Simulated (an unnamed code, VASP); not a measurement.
# InP: VASP beside the unnamed code, part 2 of 2

Aim: how closely do two programs agree when they are given the same cell, functional and k mesh? The cell is taken from a series of runs on this material, whose earlier steps may have relaxed, scaled, displaced or heated it; both programs get it as it stands.

VASP 6.6.1 and the unnamed code.

So far: Starting point; VASP: zone-centre phonons, PBE.

## Step 3: unnamed code: zone-centre phonons, PBE

Level of this step: the unnamed code beside VASP: Kohn-Sham DFT, plane waves, PBE (unnamed code).

The unnamed code runs on its PAW soft_1 files.

The same cell, functional, mesh and smearing now go to the unnamed code, which takes its cutoff from its data sets.

input.yaml reads:

```yaml
crystal:
  lattice:
    - [0.0, 3.0990541527, 2.8506357688]
    - [3.0990541527, 0.0, 2.8506357688]
    - [3.0990541527, 3.0990541527, 0.0]
  atoms:
    - { symbol: P, position: [0.75, 0.75, 0.75] }
    - { symbol: In, position: [0.0, 0.0, 0.0] }
kpoints:
  mp_grid: { grid: [20, 20, 20] }
hamiltonian:
  xc: pbe
  pseudopotentials: { kind: paw, paw: { folder: soft_1 } }
scf:
  occupations: { method: gaussian, width: 0.02 }
output:
  eigenvalues: true
phonons:
  method: dfpt
```

Run with:

```console
dft run input.yaml --threads 4 --pin off --max-ram 10240MiB --backend cpu --events-out ev --progress --plain --runs-dir out
```

Numbers of over 12 decimals in the logs are rounded to 6 here.

What it wrote:

```text
zone centre: on kpoints.mp_grid the ground state, and the responses unless they are solved on pairs of k-points, stand on 1166 of the mesh's 8000 k-points, reduced under 4 symmetry operations, with k and −k counted as one. Each operation leaves every solved displacement unchanged or reverses it
Engine: dft, aarch64-unknown-linux-gnu
Pseudopotentials: kind: paw
Pseudopotential: P, paw, valence charge 5, recommended cutoff 420 eV (normal), soft_1/P.paw
Pseudopotential: In, paw, valence charge 13, recommended cutoff 420 eV (normal), soft_1/In.paw
Functional definition: PBE
  parameter kappa = 0.804
  parameter beta = 0.066725
  exchange = pbe_x(kappa = kappa, mu = beta*pi^2/3)
  correlation = pbe_c(beta = beta)
Crystal: 2 atoms, lattice volume = 54.756 Å³
Basis set: ecut = 420 eV, 1065 PW (Γ), exchange–correlation on 60×60×60 points (8 copies of the dense FFT grid, shifted against one another)
Bands: 13, of which v1, the nominal top of the filled ones, is band 9 counted from 1 (8 counted from 0)
Symmetry: 8 space group operations
k-points: 1166 of 8000 (irreducible under 4 space group operations, time reversal used)
Non-local potential: P, projectors of the file, l = 0: 2, l = 1: 2, l = 2: 1
Non-local potential: In, projectors of the file, l = 0: 2, l = 1: 2, l = 2: 2, l = 3: 1
PAW form: soft (Blöchl's): semilocal exchange-correlation on the pseudo side does not see the compensation charge
PAW one-centre angular grid: P, 110 points (default); XC on 64 Gauss nodes
PAW one-centre angular grid: In, 590 points (default); XC on 64 Gauss nodes
Initial density: superposition of atomic densities (chi_scale 0.1, normalization cell, long waves kept (reshape's long-wave potential 0.00 eV rms))
Initial wavefunctions: pseudopotential atomic-orbital guess
Functional: x = pbe(κ = 0.804, μ = 0.219515), c = pbe(β = 0.066725)
SCF iter   1: F=—  HF=-6354.232321 eV  |F-HF|=—  |Δ(HF+E_count)|=         —  Δρ=3.16e-2  dr2=8.09e-1  ethr=3.10e-3  ⟨swp⟩=6.7  Hψ=106141  notcnv=0
preconditioner: auto → none  [insulator: Δε(μ)=0.315 eV  Ē_g=14.157 eV  σ=0.020 eV  W_gap=1.00  n_scr=14 (ndim 8)  ℏωp=21.3 eV  f_vac=0.000  D(μ)=0.00/eV (n_scr^D=0)  ε∞_Penn≈3.3]
SCF iter   2: F=—  HF=-6354.047526 eV  |F-HF|=—  |Δ(HF+E_count)|=   1.85e-1  Δρ=1.50e-2  dr2=9.64e-2  ethr=3.10e-3  ⟨swp⟩=3.2  Hψ=35851  notcnv=0
SCF iter   3: F=—  HF=-6354.036368 eV  |F-HF|=—  |Δ(HF+E_count)|=   1.12e-2  Δρ=6.00e-3  dr2=1.59e-2  ethr=5.36e-4  ⟨swp⟩=2.4  Hψ=25378  notcnv=0
SCF iter   4: F=—  HF=-6354.036126 eV  |F-HF|=—  |Δ(HF+E_count)|=   2.42e-4  Δρ=8.80e-4  dr2=2.80e-4  ethr=8.81e-5  ⟨swp⟩=3.4  Hψ=30947  notcnv=0
SCF iter   5: F=—  HF=-6354.036084 eV  |F-HF|=—  |Δ(HF+E_count)|=   4.27e-5  Δρ=2.33e-4  dr2=1.39e-5  ethr=1.55e-6  ⟨swp⟩=2.0  Hψ=26855  notcnv=0
SCF iter   6: F=—  HF=-6354.036099 eV  |F-HF|=—  |Δ(HF+E_count)|=   1.52e-5  Δρ=2.89e-5  dr2=3.56e-7  ethr=7.70e-8  ⟨swp⟩=2.9  Hψ=24898  notcnv=0
SCF iter   7: F=—  HF=-6354.036099 eV  |F-HF|=—  |Δ(HF+E_count)|=   4.13e-7  Δρ=2.95e-6  dr2=5.11e-9  ethr=1.98e-9  ⟨swp⟩=2.0  Hψ=25644  notcnv=0
SCF iter   8: F=—  HF=-6354.036099 eV  |F-HF|=—  |Δ(HF+E_count)|=   3.20e-9  Δρ=3.71e-7  dr2=6.19e-11  ethr=2.84e-11  ⟨swp⟩=2.0  Hψ=19833  notcnv=0
SCF iter   9: F=-6354.036099 eV  HF=-6354.036099 eV  |F-HF|=7.28e-12  |Δ(HF+E_count)|=  4.37e-11  Δρ=8.35e-8  dr2=5.14e-12  ethr=1.00e-12  ⟨swp⟩=8.0  Hψ=88118  notcnv=0
SCF 1 converged in 9 iterations: F = -6354.036099 eV  dr2 = 5.14e-12
  greatest PAW one-centre occupation: 0.982 electrons in one spin orbital (limit 2), on the In atom at site 1 (counted from 0), in its partial waves of l = 2
DFPT response loops at Γ: preconditioner auto → Kerker (q_TF=auto, 2.267 Å⁻¹) (partly filled bands, converged f_vac=0.022); β = 1.00, the filter's whole step (`scf.mixing.beta` (0.50) is not read by the response loops under this deck's `scf.mixing.preconditioner`; to damp them name `kerker` or `kerker_dos`, under which they read `scf.mixing.beta`, and type it under 1.00, their step now; both keys bind the ground state too); Broyden in place of MSR1
SCF converged after 9 iterations
Free energy (F): -6354.036099 eV
Harris-Foulkes:  -6354.036099 eV  (|F-HF|=7.28e-12)
Internal energy: -6354.036097 eV  (E = F + TS)
E sigma→0 (E₀):  -6354.036098 eV
Entropy (-TS):   -0.000003 eV (-0.001 meV/atom)
Fermi energy:    6.222247 eV
--- Per-component energies (eV) ---
  E_band       = -66.587919
  E_kinetic    = 284.923633
  E_local      = -1379.571894  (includes V_loc(G=0)·N_el)
  E_nonlocal   = 359.458525
  E_hartree    = 551.482002
  E_xc         = -214.328032
  E_vxc        = -148.450287  (∫ρ·V_xc dr)
  E_paw        = -4768.215754  (= ΣΔE_a)
  E_vpaw       = -285.912037  (= ΣTr[D̂ρ^β])
  E_aug_tail   = 0.000145  (compensation charges beyond the density's cutoff)
  E_ewald      = -1187.784722
  E_smearing   = -0.000003  (= −TS)
  E_closure    = 0.000000  (closes the sum)
  Σ components = -6354.036099   (vs F -6354.036099, Δ=0.00e0)
--- Band table (eV; the first three rows and the last of 1166) ---
  k-point 0: bands = [... 5 lower, -4.9524, 5.8955, 5.8955, 6.2171, 6.2274, 10.0313, 10.1711, 10.1711]
  k-point 1: bands = [... 5 lower, -4.9272, 5.4387, 5.8636, 6.0945, 6.7116, 10.0185, 10.2118, 10.2196]
  k-point 2: bands = [... 5 lower, -4.8525, 4.7711, 5.7748, 6.0230, 7.1561, 10.0151, 10.3203, 10.3703]
  k-point 1165: bands = [... 5 lower, -2.7818, 0.9265, 3.6885, 3.6885, 7.6725, 7.7942, 14.9915, 14.9915]
--- Phonons (Γ-DFPT): 4 representative perturbations + reference, on 1166 of 8000 k-points (Σ response iterations 12) ---
  k mesh reduced under 4 symmetry operations, with k and −k counted as one. Each operation leaves every solved displacement unchanged or reverses it
  ASR residual: 7.926e-5 → 0.000e0 eV/Å²; symmetrization residual: 3.189e-6 eV/Å²
  ASR residual per site (eV/Å²): 7.93e-5 1.78e-5
  Γ frequencies (cm⁻¹): 0.00 0.00 0.00 265.56 270.54 270.54
  non-analytic LO–TO correction: not included (Born effective charges unavailable; polar crystals: no LO–TO splitting at Γ)
```

It took 77 s on 4 threads of Arm Neoverse V2, shared host; peak memory 2.4 GiB.

Reading the cycles: dr2 is the Hartree energy of the density residual (eV), the measure of convergence; HF is the Harris–Foulkes estimate of the energy, which meets the free energy F at convergence.

## Step 4: Comparison

Known differences besides the potentials themselves: the cutoff is 420 eV in the unnamed code and 500 eV in VASP. Total energies have different zeros and are not compared.

The two programs side by side:

```
                  quantity  unnamed  VASP  difference
     optical mode 1 (cm⁻¹)   265.6  264.5     +0.39 %
optical mode 2 to 3 (cm⁻¹)   270.5  269.4     +0.41 %
```

Modes are paired by rising frequency, not by their patterns, so a pair may set unlike modes beside each other; they are those without the splitting of longitudinal modes.

## Step 5: Summary of results

| Quantity | Value |
| --- | --- |
| r.m.s. difference of the optical zone-centre modes, each program's sorted by frequency (zone-centre phonons, PBE) | 1.1 cm⁻¹ |

**Reading.** The r.m.s. difference of the optical zone-centre modes, each program's sorted by frequency is 1.1 cm⁻¹ (zone-centre phonons, PBE). How closely two codes agree says nothing of how well the functional describes the real material.

[Lines on the potential files, build, host, timing and source positions are cut from VASP's logs without a mark.]

[Logs are printed without paths, hosts, clocks, repeated set-up lines and the standing remarks that a program may print on its own settings, such as how far it seeks lower states.]

[Hosts, paths, dates, database ids (printed as entryN), source tags and the programs' standing remarks are cut or masked in the printed files.]

[VASP runs that did not converge can be left out without a line of their own.]
